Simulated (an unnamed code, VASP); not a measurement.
# Ag2O (Pn-3m): VASP beside the unnamed code

One calculation is typed for both programs; each brings its own data sets. How far apart do they land? The cell is taken from a series of runs on this material, whose earlier steps may have relaxed, scaled, displaced or heated it; both programs get it as it stands.

Main program and level: unnamed code; plane waves, with VASP 6.6.1 beside it; PBE.

### 1. The starting structure

It takes space group Pn-3m (No. 224, cubic). Conventional cell: a = 4.754 Å, b = 4.754 Å, c = 4.754 Å, α = 90.00°, β = 90.00°, γ = 90.00°. Ag has 2 O at 2.06 Å nearest. O has 4 Ag at 2.06 Å nearest. Farther neighbours and most contacts between anions are not listed.

### 2. The unnamed code: relaxation of cell and atoms, PBE

The unnamed code runs on its default PAW (the set named soft_2) files.

The relaxed volume is the usual yardstick between codes: in a stiff, nearly cubic crystal its relative difference is about their pressure difference at one cell divided by the bulk modulus.

input.yaml reads:

```yaml
crystal:
  lattice:
    - [4.7539907, 0.0, 0.0]
    - [0.0, 4.7539907, 0.0]
    - [0.0, 0.0, 4.7539907]
  atoms:
    - { symbol: Ag, position: [0.25, 0.25, 0.75] }
    - { symbol: Ag, position: [0.75, 0.25, 0.25] }
    - { symbol: Ag, position: [0.25, 0.75, 0.25] }
    - { symbol: Ag, position: [0.75, 0.75, 0.75] }
    - { symbol: O, position: [0.0, 0.0, 0.0] }
    - { symbol: O, position: [0.5, 0.5, 0.5] }
basis:
  ecutwfc: 420
  xc_grid: 2
hamiltonian:
  xc: pbe
kpoints:
  mp_grid: { grid: [8, 8, 8] }
scf:
  occupations: { method: fermi_dirac, width: 0.05 }
  max_iter: 150
output:
  forces: true
  stress: true
relax:
  f_tol: 0.01
  max_steps: 60
  cell: {}
checkpoint:
  write: "../pbe.run"
  compress: false
  write_wavefunctions: false
  write_every: 100000
```

On the command line:

```sh
> dft run input.yaml --threads 1 --pin off --max-ram 2355MiB --backend cpu --events-out ev --progress --plain --runs-dir out
```

Numbers of over 12 decimals in the logs are rounded to 6 here.

What it wrote:

```text
Engine: dft, x86_64-unknown-linux-gnu
Pseudopotentials: kind: paw
Pseudopotential: Ag, paw, valence charge 19, recommended cutoff 420 eV (normal), Ag.paw
Pseudopotential: O, paw, valence charge 6, recommended cutoff 420 eV (normal), O.paw
Functional definition: PBE
  parameter kappa = 0.804
  parameter beta = 0.066725
  exchange = pbe_x(kappa = kappa, mu = beta*pi^2/3)
  correlation = pbe_c(beta = beta)
Crystal: 6 atoms, lattice volume = 107.442 Å³
Basis set: ecut = 420 eV, 2103 PW (Γ), exchange–correlation on 64×64×64 points (8 copies of the dense FFT grid, shifted against one another)
Bands: 53, of which v1, the nominal top of the filled ones, is band 44 counted from 1 (43 counted from 0)
Symmetry: 48 space group operations
Space group: Pn-3m (ITA 224), of the structure as read, at distance tolerance 4.8e-5 Å
k-points: 35 of 512
Non-local potential: Ag, projectors of the file, l = 0: 3, l = 1: 2, l = 2: 2, l = 3: 1
Non-local potential: O, projectors of the file, l = 0: 2, l = 1: 2, l = 2: 1
PAW form: soft (Blöchl's): semilocal exchange-correlation on the pseudo side does not see the compensation charge
PAW one-centre angular grid: Ag, 590 points (default); XC on 64 Gauss nodes
PAW one-centre angular grid: O, 110 points (default); XC on 64 Gauss nodes
Initial density: superposition of atomic densities (neutral atoms: chi_scale 0, normalization atom), corrected by the library's trained network
Initial wavefunctions: pseudopotential atomic-orbital guess
Functional: x = pbe(κ = 0.804, μ = 0.219515), c = pbe(β = 0.066725)
SCF iter   1: F=—  HF=-31492.653257 eV  |F-HF|=—  |Δ(HF+E_count)|=         —  Δρ=3.39e-3  dr2=1.55e-2  ethr=1.77e-3  ⟨swp⟩=6.0  Hψ=5996  notcnv=0  defer=7
preconditioner: auto → Resta (q_TF=auto, 2.639 Å⁻¹)  ε∞=8.1  [insulator: Δε(μ)=0.187 eV  Ē_g=10.081 eV  σ=0.050 eV  W_gap=0.73  n_scr=26 (ndim 8)  ℏωp=26.8 eV  f_vac=0.036  D(μ)=0.18/eV (n_scr^D=0)  ε∞_Penn≈8.1]
SCF iter   2: F=—  HF=-31492.653670 eV  |F-HF|=—  |Δ(HF+E_count)|=   4.14e-4  Δρ=1.31e-3  dr2=1.55e-3  ethr=1.76e-5  ⟨swp⟩=2.6  Hψ=3185  notcnv=0  defer=44
SCF iter   3: F=—  HF=-31492.653528 eV  |F-HF|=—  |Δ(HF+E_count)|=   1.43e-4  Δρ=5.76e-4  dr2=6.06e-4  ethr=1.76e-6  ⟨swp⟩=2.1  Hψ=2308  notcnv=0  defer=44
SCF iter   4: F=—  HF=-31492.653468 eV  |F-HF|=—  |Δ(HF+E_count)|=   5.99e-5  Δρ=2.12e-4  dr2=4.49e-5  ethr=6.89e-7  ⟨swp⟩=2.2  Hψ=2724  notcnv=0  defer=44
SCF iter   5: F=—  HF=-31492.653297 eV  |F-HF|=—  |Δ(HF+E_count)|=   1.71e-4  Δρ=8.71e-5  dr2=4.99e-6  ethr=5.10e-8  ⟨swp⟩=2.0  Hψ=2738  notcnv=0  defer=44
SCF iter   6: F=—  HF=-31492.653300 eV  |F-HF|=—  |Δ(HF+E_count)|=   2.78e-6  Δρ=1.78e-5  dr2=1.94e-7  ethr=5.67e-9  ⟨swp⟩=2.0  Hψ=2674  notcnv=0  defer=44
SCF iter   7: F=-31492.653300 eV  HF=-31492.653300 eV  |F-HF|=9.02e-9  |Δ(HF+E_count)|=   1.12e-7  Δρ=5.80e-6  dr2=2.08e-8  ethr=1.14e-10  ⟨swp⟩=4.0  Hψ=6012  notcnv=0
SCF 1 converged in 7 iterations: F = -31492.653300 eV  dr2 = 2.08e-8
  greatest PAW one-centre occupation: 1.000 electrons in one spin orbital (limit 2), on the Ag atom at site 3 (counted from 0), in its partial waves of l = 0
relax step   1: F+E_penalty+E_count = -31492.65329991 eV  Δ(F+E_penalty+E_count) = +0.000e0 eV  max|allowed force component| = 7.710e-18 eV/Å  Δτ_max = 0.0000 Å  P = +2.818 GPa  Ω = 107.442 Å³  (7 SCF iters, dr2 threshold 1.00e-7 eV, accepted)
[...]
relax step   4: F+E_penalty+E_count = -31492.68718932 eV  Δ(F+E_penalty+E_count) = -7.833e-3 eV  max|allowed force component| = 2.390e-17 eV/Å  Δτ_max = 0.0000 Å  P = +0.129 GPa  Ω = 111.241 Å³  stress off target by 1.29e-1 GPa  SCF on the basis re-selected at this cell (its energy is not comparable with the rows above)  (7 SCF iters)
[...]
relax step   5: F+E_penalty+E_count = -31492.68693431 eV  Δ(F+E_penalty+E_count) = +2.550e-4 eV  max|allowed force component| = 1.079e-17 eV/Å  Δτ_max = 0.0000 Å  P = +0.006 GPa  Ω = 111.433 Å³  energy of the carried Pulay correction = -3.359e-4 eV  (5 SCF iters, dr2 threshold 4.17e-8 eV, accepted)
[...]
relax step   6: F+E_penalty+E_count = -31492.68724964 eV  Δ(F+E_penalty+E_count) = -3.153e-4 eV  max|allowed force component| = 1.079e-17 eV/Å  Δτ_max = 0.0000 Å  P = +0.008 GPa  Ω = 111.433 Å³  stress off target by 7.72e-3 GPa  SCF on the basis re-selected at this cell (its energy is not comparable with the rows above)  (6 SCF iters)
basis re-selected at this cell: Δ(F+E_penalty+E_count) = -3.153e-4 eV, ΔP = +0.002 GPa vs the last step (what re-selecting the basis moved, of the pressure what is left beyond the Pulay correction that the steps carried, after the strain that the cell walked since its last selection, with what the two solves' SCF thresholds leave and, on support functions, any second-order correction that the steps lacked; it is no m [...]
SCF converged after 6 iterations
Free energy (F): -31492.687250 eV
Harris-Foulkes:  -31492.687250 eV  (|F-HF|=0.00e0)
Internal energy: -31492.684770 eV  (E = F + TS)
E sigma→0 (E₀):  -31492.686010 eV
Entropy (-TS):   -0.002479 eV (-0.413 meV/atom)
Fermi energy:    9.964887 eV
--- Per-component energies (eV) ---
  E_band       = -1400.872122
  E_kinetic    = 2452.726970
  E_local      = -11996.310243  (includes V_loc(G=0)·N_el)
  E_nonlocal   = 422.714796
  E_hartree    = 5280.049127
  E_xc         = -880.186958
  E_vxc        = -1118.407365  (∫ρ·V_xc dr)
  E_paw        = -15927.001981  (= ΣΔE_a)
  E_vpaw       = -1721.700783  (= ΣTr[D̂ρ^β])
  E_aug_tail   = 0.006106  (compensation charges beyond the density's cutoff)
  E_ewald      = -10844.682588
  E_smearing   = -0.002479  (= −TS)
  E_closure    = 0.000000  (closes the sum)
  Σ components = -31492.687250   (vs F -31492.687250, Δ=0.00e0)
--- Forces (eV/Å), atoms counted from 1 ---
  atom   1  Ag    -0.00000000    -0.00000000     0.00000000
  atom   2  Ag     0.00000000     0.00000000     0.00000000
  atom   3  Ag     0.00000000    -0.00000000    -0.00000000
  atom   4  Ag     0.00000000     0.00000000    -0.00000000
  atom   5  O      0.00000000    -0.00000000     0.00000000
  atom   6  O     -0.00000000    -0.00000000    -0.00000000
  max |Σ_I F_I| component: 6.94e-18 eV/Å
--- Stress (GPa, compression-positive) ---
        0.007724       0.000000       0.000000
        0.000000       0.007724       0.000000
        0.000000       0.000000       0.007724
  P = ⅓ Tr σ = 0.0077 GPa (0.077 kbar)
--- Relaxed structure (4 steps of the walk, 4 accepted, 2 SCFs on fresh bases) ---
  F+E_penalty+E_count = -31492.68724964 eV   max|allowed force component| = 1.079e-17 eV/Å   (the final SCF, on the basis selected at the relaxed cell)
  cell:  # Å, volume = 111.4331 Å³
    - [4.812138, 0, 0]
    - [0, 4.812138, 0]
    - [0, 0, 4.812138]
  atoms:
    - { symbol: Ag, position: [0.25, 0.25, 0.75] }
    - { symbol: Ag, position: [0.75, 0.25, 0.25] }
    - { symbol: Ag, position: [0.25, 0.75, 0.25] }
    - { symbol: Ag, position: [0.75, 0.75, 0.75] }
    - { symbol: O, position: [0, 0, 0] }
    - { symbol: O, position: [0.5, 0.5, 0.5] }
```

Wall time 32 s (1 thread of AMD EPYC 7R43 (Zen 3), shared host); peak memory 0.51 GiB.

### 3. VASP: relaxation of cell and atoms, PBE

The same cell, functional, mesh and smearing now go to VASP, with its own data sets.

Lines of VASP's logs that name or quote its potential files are left out.

INCAR reads:

```
PREC = Accurate ; ENCUT = 600
EDIFF = 1E-7 ; ISMEAR = -1
SIGMA = 0.05 ; LREAL = False
LASPH = True ; NELM = 80
ALGO = Normal ; ISIF = 3
LWAVE = False ; LCHARG = False
GGA = PE ; IBRION = 2
NSW = 80 ; EDIFFG = -0.01
```

POSCAR reads:

```
Ag2O
1.0
    4.7539907000      0.0000000000      0.0000000000
    0.0000000000      4.7539907000      0.0000000000
    0.0000000000      0.0000000000      4.7539907000
Ag O
4 2
Direct
    0.2500000000      0.2500000000      0.7500000000
    0.7500000000      0.2500000000      0.2500000000
    0.2500000000      0.7500000000      0.2500000000
    0.7500000000      0.7500000000      0.7500000000
    0.0000000000      0.0000000000      0.0000000000
    0.5000000000      0.5000000000      0.5000000000
```

KPOINTS reads:

```
regular mesh
0
Gamma
  8 8 8
```

PAW data sets: Ag and O (PBE family, release 64).

On the command line:

```sh
> mpirun -np 1 vasp_std > vasp.out
```

What it wrote:

```text
[banner, memory and clock lines left out]
POSCAR found type information on POSCAR AgO
 POSCAR found :  2 types and       6 ions
 LDA part: xc-table for (Slater+PW92), standard interpolation
 POSCAR, INCAR and KPOINTS ok, starting setup
 FFT: planning ... GRIDC
 FFT: planning ... GRID_SOFT
 FFT: planning ... GRID
 WAVECAR not read
 entering main loop
N       E                     dE             d eps       ncg     rms          rms(c)
DAV:   1     0.421917035807E+03    0.42192E+03   -0.31307E+04  2310   0.183E+03
DAV:   2    -0.346699166668E+00   -0.42226E+03   -0.40974E+03  2546   0.387E+02
DAV:   3    -0.251850172590E+02   -0.24838E+02   -0.24527E+02  2665   0.907E+01
DAV:   4    -0.255217113332E+02   -0.33669E+00   -0.33609E+00  2476   0.113E+01
DAV:   5    -0.255251223853E+02   -0.34111E-02   -0.34097E-02  2651   0.109E+00    0.201E+01
DAV:   6    -0.217397773839E+02    0.37853E+01   -0.25027E+01  2841   0.367E+01    0.123E+01
DAV:   7    -0.214490939460E+02    0.29068E+00   -0.23144E+00  2479   0.127E+01    0.875E+00
DAV:   8    -0.215650316246E+02   -0.11594E+00   -0.16332E+00  2495   0.691E+00    0.410E+00
DAV:   9    -0.214330977419E+02    0.13193E+00   -0.38335E-01  2861   0.393E+00    0.104E+00
DAV:  10    -0.214296291938E+02    0.34685E-02   -0.49612E-02  2378   0.124E+00    0.184E-01
DAV:  11    -0.214296599604E+02   -0.30767E-04   -0.74330E-04  2705   0.160E-01    0.143E-01
DAV:  12    -0.214297017286E+02   -0.41768E-04   -0.16081E-04  2584   0.109E-01    0.639E-02
DAV:  13    -0.214296575952E+02    0.44133E-04   -0.17927E-04  3175   0.106E-01    0.194E-02
DAV:  14    -0.214296594132E+02   -0.18180E-05   -0.22396E-05  2346   0.304E-02    0.152E-02
DAV:  15    -0.214296585779E+02    0.83527E-06   -0.24791E-06  2449   0.968E-03    0.911E-04
DAV:  16    -0.214296584154E+02    0.16253E-06   -0.13506E-07  1561   0.331E-03    0.134E-03
DAV:  17    -0.214296584649E+02   -0.49506E-07   -0.29247E-08  1195   0.188E-03
   1 F= -.21429658E+02 E0= -.21428742E+02  d E =-.214297E+02
       N       E                     dE             d eps       ncg     rms          rms(c)
DAV:   1    -0.228355726024E+02   -0.14059E+01   -0.23272E+01  2448   0.379E+01    0.874E+00
DAV:   2    -0.215074078930E+02    0.13282E+01   -0.59377E+00  2664   0.157E+01    0.348E+00
DAV:   3    -0.214678450251E+02    0.39563E-01   -0.15009E-01  3084   0.353E+00    0.245E+00
DAV:   4    -0.214615067318E+02    0.63383E-02   -0.24866E-02  2571   0.109E+00    0.133E+00
DAV:   5    -0.214582106874E+02    0.32960E-02   -0.49506E-03  2419   0.583E-01    0.110E-01
DAV:   6    -0.214581091419E+02    0.10155E-03   -0.23449E-03  2589   0.273E-01    0.658E-02
DAV:   7    -0.214580959200E+02    0.13222E-04   -0.10630E-04  2477   0.615E-02    0.196E-02
DAV:   8    -0.214580951677E+02    0.75231E-06   -0.17053E-05  2471   0.253E-02    0.711E-03
DAV:   9    -0.214580951794E+02   -0.11702E-07   -0.13664E-06  2484   0.826E-03    0.140E-03
DAV:  10    -0.214580951097E+02    0.69696E-07   -0.90656E-08  1254   0.250E-03
   2 F= -.21458095E+02 E0= -.21456842E+02  d E =-.284366E-01
       N       E                     dE             d eps       ncg     rms          rms(c)
DAV:   1    -0.215105603154E+02   -0.52465E-01   -0.84410E-01  2480   0.713E+00    0.159E+00
DAV:   2    -0.214609258171E+02    0.49634E-01   -0.22662E-01  2657   0.315E+00    0.585E-01
DAV:   3    -0.214599139401E+02    0.10119E-02   -0.36738E-03  2957   0.516E-01    0.389E-01
DAV:   4    -0.214597034504E+02    0.21049E-03   -0.64127E-04  2392   0.184E-01    0.179E-01
DAV:   5    -0.214596519821E+02    0.51468E-04   -0.11278E-04  2488   0.972E-02    0.126E-02
DAV:   6    -0.214596515944E+02    0.38769E-06   -0.42596E-05  2622   0.368E-02    0.946E-03
DAV:   7    -0.214596517106E+02   -0.11626E-06   -0.26038E-06  2543   0.951E-03    0.300E-03
DAV:   8    -0.214596520008E+02   -0.29018E-06   -0.41310E-07  2124   0.383E-03    0.615E-04
DAV:   9    -0.214596520074E+02   -0.65666E-08   -0.13994E-08  1175   0.694E-04
   3 F= -.21459652E+02 E0= -.21458466E+02  d E =-.299935E-01
[... lines that VASP prints between these steps are left out, but for these:]
 reached required accuracy - stopping structural energy minimisation
```

Hardware: 1 MPI rank of an x86-64 processor (model not recorded), shared host.

[end of part 1 of 2]

[Lines on the potential files, build, host, timing and source positions are cut from VASP's logs without a mark.]

[Logs are printed without paths, hosts, clocks, repeated set-up lines and the standing remarks that a program may print on its own settings, such as how far it seeks lower states.]

[Hosts, paths, dates, database ids (printed as entryN), source tags and the programs' standing remarks are cut or masked in the printed files.]

[VASP runs that did not converge can be left out without a line of their own.]
